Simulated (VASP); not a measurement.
# CaBPd3 (Pm-3m) in VASP: single point with PBEsol+D3(BJ)

Aim: the single point of CaBPd3 with PBEsol+D3(BJ).

All numbers are computed with VASP 6.6.1; they aren't measurements. Logs are shortened: lines on timing, memory, paths and dates and some standing lists are left out, and cuts for length are marked.

## (1) The cell of the first run

It takes space group Pm-3m (No. 221, cubic). The conventional cell has a = 4.278 Å, b = 4.278 Å, c = 4.278 Å, α = 90.00°, β = 90.00°, γ = 90.00°. Ca (site symmetry m-3m) has 12 Pd at 3.03 Å and 8 B at 3.71 Å within 4.0 Å. B (site symmetry m-3m) has 6 Pd at 2.14 Å within 2.8 Å. Pd (site symmetry 4/mmm) has 2 B at 2.14 Å within 2.8 Å.

## (2) Single point, PBEsol+D3(BJ)

Input file INCAR:

```
SYSTEM = CaBPd3
  PREC = Accurate
  ENCUT = 520
  EDIFF = 1E-6
  ISMEAR = -1
  SIGMA = 0.3
  LREAL = .FALSE.
  LASPH = .TRUE.
  NELM = 80
  ALGO = Normal
  ISIF = 2
  LWAVE = .FALSE.
  LCHARG = .FALSE.
  GGA = PS
  IVDW = 12
  NBANDS = 30
```

Input file KPOINTS:

```
regular mesh
0
G
  6 6 6
  0 0 0
```

Input file POSCAR:

```
CaBPd3
1.0
    4.2784220000      0.0000000000      0.0000000000
    0.0000000000      4.2784220000      0.0000000000
    0.0000000000      0.0000000000      4.2784220000
Ca B Pd
1 1 3
Direct
    0.5000000000      0.5000000000      0.5000000000
    0.0000000000      0.0000000000      0.0000000000
    0.5000000000      0.0000000000      0.0000000000
    0.0000000000      0.5000000000      0.0000000000
    0.0000000000      0.0000000000      0.5000000000
```

Potentials or basis: VASP PAW PBE potentials, release 64 (Ca_sv, B, Pd).

On the command line:

```
cat potpaw_PBE.64/Ca_sv/POTCAR potpaw_PBE.64/B/POTCAR potpaw_PBE.64/Pd/POTCAR > POTCAR
mpirun -np 1 vasp_std > vasp.out
```

OUTCAR:

```text
SYSTEM = CaBPd3
   PREC = Accurate
   ENCUT = 520
   EDIFF = 1E-6
   ISMEAR = -1
   LREAL = .FALSE.
   LASPH = .TRUE.
   NELM = 80
   ISIF = 2
   GGA = PS
   IVDW = 12
 IVDW          = 12

 ion  position               nearest neighbor table
   1  0.500  0.500  0.500-   3 3.03   4 3.03   5 3.03   3 3.03   4 3.03   3 3.03   5 3.03   3 3.03
                             4 3.03   5 3.03   4 3.03   5 3.03
   2  0.000  0.000  0.000-   3 2.14   4 2.14   5 2.14   5 2.14   4 2.14   3 2.14
   3  0.500  0.000  0.000-   2 2.14   2 2.14   4 3.03   5 3.03   1 3.03   5 3.03   1 3.03   4 3.03
                             1 3.03   1 3.03   4 3.03   5 3.03   5 3.03   4 3.03
   4  0.000  0.500  0.000-   2 2.14   2 2.14   3 3.03   5 3.03   1 3.03   5 3.03   1 3.03   3 3.03
                             5 3.03   5 3.03   1 3.03   3 3.03   1 3.03   3 3.03
   5  0.000  0.000  0.500-   2 2.14   2 2.14   3 3.03   4 3.03   1 3.03   3 3.03   4 3.03   1 3.03
                             4 3.03   4 3.03   1 3.03   3 3.03   3 3.03   1 3.03

  LATTYP: Found a simple cubic cell.
 ALAT       =     4.2784220000

  Lattice vectors:

 A1 = (   4.2784220000,   0.0000000000,   0.0000000000)
 A2 = (   0.0000000000,   4.2784220000,   0.0000000000)
 A3 = (   0.0000000000,   0.0000000000,   4.2784220000)

Analysis of symmetry for initial positions (statically):
=====================================================================
 Subroutine PRICEL returns:
 Original cell was already a primitive cell.

 Routine SETGRP: Setting up the symmetry group for a
 simple cubic supercell.

 Subroutine GETGRP returns: Found 48 space group operations
 (whereof 48 operations were pure point group operations)
 out of a pool of 48 trial point group operations.

The static configuration has the point symmetry O_h .

Analysis of symmetry for dynamics (positions and initial velocities):
=====================================================================
 Subroutine PRICEL returns:
 Original cell was already a primitive cell.

 Routine SETGRP: Setting up the symmetry group for a
 simple cubic supercell.

 Subroutine GETGRP returns: Found 48 space group operations
 (whereof 48 operations were pure point group operations)
 out of a pool of 48 trial point group operations.

The dynamic configuration has the point symmetry O_h .

 Subroutine INISYM returns: Found 48 space group operations
 (whereof 48 operations are pure point group operations),
 and found     1 'primitive' translations

----------------------------------------------------------------------------------------

                                     Primitive cell

  volume of cell :      78.3161

  direct lattice vectors                    reciprocal lattice vectors
     4.278422000  0.000000000  0.000000000     0.233731034  0.000000000  0.000000000
     0.000000000  4.278422000  0.000000000     0.000000000  0.233731034  0.000000000
     0.000000000  0.000000000  4.278422000     0.000000000  0.000000000  0.233731034

  length of vectors
     4.278422000  4.278422000  4.278422000     0.233731034  0.233731034  0.233731034

  position of ions in fractional coordinates (direct lattice)
     0.500000000  0.500000000  0.500000000
     0.000000000  0.000000000  0.000000000
     0.500000000  0.000000000  0.000000000
     0.000000000  0.500000000  0.000000000
     0.000000000  0.000000000  0.500000000

  ion indices of the primitive-cell ions
   primitive index   ion index
                 1           1
                 2           2
                 3           3
                 4           4
                 5           5

----------------------------------------------------------------------------------------

 KPOINTS: regular mesh

Automatic generation of k-mesh.
 Grid dimensions read from file:
 generate k-points for:    6    6    6

 Generating k-lattice:

  Cartesian coordinates                     Fractional coordinates (reciprocal lattice)
     0.038955172  0.000000000  0.000000000     0.166666667  0.000000000  0.000000000
     0.000000000  0.038955172  0.000000000     0.000000000  0.166666667  0.000000000
     0.000000000  0.000000000  0.038955172     0.000000000  0.000000000  0.166666667

  Length of vectors
     0.038955172  0.038955172  0.038955172

  Shift w.r.t. Gamma in fractional coordinates (k-lattice)
     0.000000000  0.000000000  0.000000000

 Subroutine IBZKPT returns following result:
 ===========================================

 Found     20 irreducible k-points:

 Following reciprocal coordinates:
            Coordinates               Weight
  0.000000  0.000000  0.000000      1.000000
  0.166667  0.000000  0.000000      6.000000
  0.333333  0.000000  0.000000      6.000000
  0.500000  0.000000  0.000000      3.000000
  0.166667  0.166667  0.000000     12.000000
  0.333333  0.166667  0.000000     24.000000
[... 12 lines left out ...]
  0.500000  0.500000  0.333333      6.000000
  0.500000  0.500000  0.500000      1.000000
   k-points           NKPTS =     20   k-points in BZ     NKDIM =     20   number of bands    NBANDS=     30
   number of dos      NEDOS =    301   number of ions     NIONS =      5
   total plane-waves  NPLWV =  32768
   dimension x,y,z NGX =    32 NGY =   32 NGZ =   32
   dimension x,y,z NGXF=    64 NGYF=   64 NGZF=   64
   ions per type =               1   1   3
   NGX,Y,Z   is equivalent  to a cutoff of  12.43, 12.43, 12.43 a.u.
   NGXF,Y,Z  is equivalent  to a cutoff of  24.87, 24.87, 24.87 a.u.
 SYSTEM =  CaBPd3
   PREC   = accura    normal or accurate (medium, high low for compatibility)
   ISTART =      0    job   : 0-new  1-cont  2-samecut
   ICHARG =      2    charge: 1-file 2-atom 10-const
   ISPIN  =      1    spin polarized calculation?
   LNONCOLLINEAR =      F non collinear calculations
   LSORBIT =      F    spin-orbit coupling
   LASPH  =      T    aspherical Exc in radial PAW
   ENCUT  =  520.0 eV  38.22 Ry    6.18 a.u.   7.96  7.96  7.96*2*pi/ulx,y,z
   NELM   =     80;   NELMIN=  2; NELMDL= -5     # of ELM steps
   EDIFF  = 0.1E-05   stopping-criterion for ELM
   LREAL  =      F    real-space projection
   EDIFFG = 0.1E-04   stopping-criterion for IOM
   NSW    =      0    number of steps for IOM
   IBRION =     -1    ionic relax: 0-MD 1-quasi-New 2-CG
   NFREE  =      0    steps in history (QN), initial steepest desc. (CG)
   ISIF   =      2    stress and relaxation
   ISYM   =      2    0-nonsym 1-usesym 2-fastsym
   POTIM  = 0.5000    time-step for ionic-motion
   TEBEG  =    0.0;   TEEND  =   0.0 temperature during run
   PSTRESS=    0.0 pullay stress
   NELECT =      43.0000    total number of electrons
   NUPDOWN=      -1.0000    fix difference up-down
   EMIN   =  10.00;   EMAX   =-10.00  energy-range for DOS
   EFERMI =   0.00;   METHOD = LEGACY
   ISMEAR =    -1;   SIGMA  =   0.30  broadening in eV -4-tet -1-fermi 0-gaus
   EFERMI_NEDOS =   21; number of points for ismear=-14 and -15
   IALGO  =     38    algorithm
   IMIX   =      4    mixing-type and parameters
     AMIX     =   0.40;   BMIX     =  1.00
     AMIX_MAG =   1.60;   BMIX_MAG =  1.00
  volume/ion in A,a.u.               =      15.66       105.70
  Fermi-wavevector in a.u.,A,eV,Ry     =   1.340543  2.533259 24.450419  1.797055
  Thomas-Fermi vector in A             =   2.468847
   LORBIT       =      0    0 simple, 1 ext, 2 COOP (PROOUT), +10 PAW based schemes
   GGA     = PS    functional components
   LHFCALC =     F    Hartree Fock is set to
   AEXX    =    0.0000 exact exchange contribution
   IVDW    =    12    specifies the selected vdW correction
   LEPSILON=     F    determine dielectric tensor
   LRPA    =     F    only Hartree local field effects (RPA)
 non-spin polarized calculation
  energy-cutoff  :      520.00
  volume of cell :       78.32
 maximum number of plane-waves:      2176
 NGX is ok and might be reduce to    32
   NGX = 15   NGY = 15   NGZ = 15

 number of electron      42.9999967 magnetization

 Free energy of the ion-electron system (eV)
  ---------------------------------------------------
  ext. energy  EPLUGINS =         0.00000000
  ---------------------------------------------------
  free energy    TOTEN  =       -30.16315640 eV

  energy without entropy =      -29.55950214  energy(sigma->0) =      -29.86132927

 E-fermi :   7.4948     XC(G=0): -11.9001

 val. band max:        7.4079616259   @ k =   0.5000   0.5000   0.1667
 cond. band min:       7.4990645156   @ k =   0.3333   0.3333   0.1667
 fundamental gap:      0.0911028897
 Fermi energy:         7.4948001464

 k-point     1 :       0.0000    0.0000    0.0000
  band No.  band energies     occupation
      1     -32.6553      2.00000
      2     -13.7912      2.00000
      3     -13.7912      2.00000
      4     -13.7912      2.00000
      5      -2.6767      2.00000
      6       2.0811      2.00000
[... 22 lines left out ...]
     29      13.5241      0.00000
     30      14.0229      0.00000

 k-point     2 :       0.1667    0.0000    0.0000
  band No.  band energies     occupation
      1     -32.6547      2.00000
      2     -13.8048      2.00000
      3     -13.7921      2.00000
      4     -13.7921      2.00000
      5      -2.4917      2.00000
      6       2.2849      2.00000
[... 22 lines left out ...]
     29      13.4531      0.00000
     30      13.8650      0.00000

 k-point     3 :       0.3333    0.0000    0.0000
  band No.  band energies     occupation
      1     -32.6534      2.00000
      2     -13.8319      2.00000
      3     -13.7940      2.00000
      4     -13.7940      2.00000
      5      -2.0357      2.00000
      6       2.5569      2.00000
[... 22 lines left out ...]
     29      13.1404      0.00000
     30      13.7151      0.00000

 k-point     4 :       0.5000    0.0000    0.0000
  band No.  band energies     occupation
      1     -32.6528      2.00000
      2     -13.8454      2.00000
      3     -13.7950      2.00000
      4     -13.7950      2.00000
      5      -1.7327      2.00000
      6       1.9603      2.00000
[... 484 lines left out ...]
     29      13.2318      0.00000
     30      13.7374      0.00000

 k-point    19 :       0.5000    0.5000    0.3333
  band No.  band energies     occupation
      1     -32.6507      2.00000
      2     -13.8248      2.00000
      3     -13.8248      2.00000
      4     -13.8159      2.00000
      5       0.0961      2.00000
      6       0.9753      2.00000
[... 22 lines left out ...]
     29      13.5010      0.00000
     30      13.8823      0.00000

 k-point    20 :       0.5000    0.5000    0.5000
  band No.  band energies     occupation
      1     -32.6505      2.00000
      2     -13.8219      2.00000
      3     -13.8219      2.00000
      4     -13.8219      2.00000
      5       0.8611      2.00000
      6       0.8611      2.00000
[... 22 lines left out ...]
     29      13.8216      0.00000
     30      13.8216      0.00000

------------------------ aborting loop because EDIFF is reached ----------------------------------------

 Edisp (eV)   -2.26183

 E8    (eV) :    -1.5218

  FORCE on cell =-STRESS in cart. coord.  units (eV):
  Direction    XX          YY          ZZ          XY          YZ          ZX
  --------------------------------------------------------------------------------------
  -------------------------------------------------------------------------------------
  Total      -3.83977    -3.83977    -3.83977     0.00000     0.00000     0.00000
  in kB     -78.55342   -78.55342   -78.55342     0.00000     0.00000     0.00000
  external pressure =      -78.55 kB  Pullay stress =        0.00 kB

 VOLUME and BASIS-vectors are now :
 -----------------------------------------------------------------------------
  energy-cutoff  :      520.00
  volume of cell :       78.32
      direct lattice vectors                 reciprocal lattice vectors
     4.278422000  0.000000000  0.000000000     0.233731034  0.000000000  0.000000000
     0.000000000  4.278422000  0.000000000     0.000000000  0.233731034  0.000000000
     0.000000000  0.000000000  4.278422000     0.000000000  0.000000000  0.233731034

 POSITION                                       TOTAL-FORCE (eV/Angst)
 -----------------------------------------------------------------------------------
      2.13921      2.13921      2.13921         0.000000      0.000000      0.000000
      0.00000      0.00000      0.00000         0.000000      0.000000      0.000000
      2.13921      0.00000      0.00000         0.000000      0.000000      0.000000
      0.00000      2.13921      0.00000         0.000000      0.000000      0.000000
      0.00000      0.00000      2.13921         0.000000      0.000000      0.000000
 -----------------------------------------------------------------------------------
    total drift:                                0.000000      0.000000     -0.000000

  FREE ENERGIE OF THE ION-ELECTRON SYSTEM (eV)
  ---------------------------------------------------
  free  energy   TOTEN  =       -32.4249871837 eV

  energy  without entropy=      -31.8213329312  energy(sigma->0) =      -32.12316006
```

Wall time 55 s (1 thread of Intel Xeon 8259CL, shared host); peak memory 0.21 GiB.

What came out:

| Property | Result |
| --- | --- |
| Free energy | -32.4250 eV |
| Pressure | -7.9 GPa |
| Band gap on the k mesh | zero (an odd number of electrons rules out a gap without spin polarisation) |
| Dispersion energy per atom | -0.452 eV |

Caveat: three body term missing; the cell stands under tension; so wide a smearing shifts energies and pressures; the PAW data sets were made with another functional, which shifts forces and pressure a little.
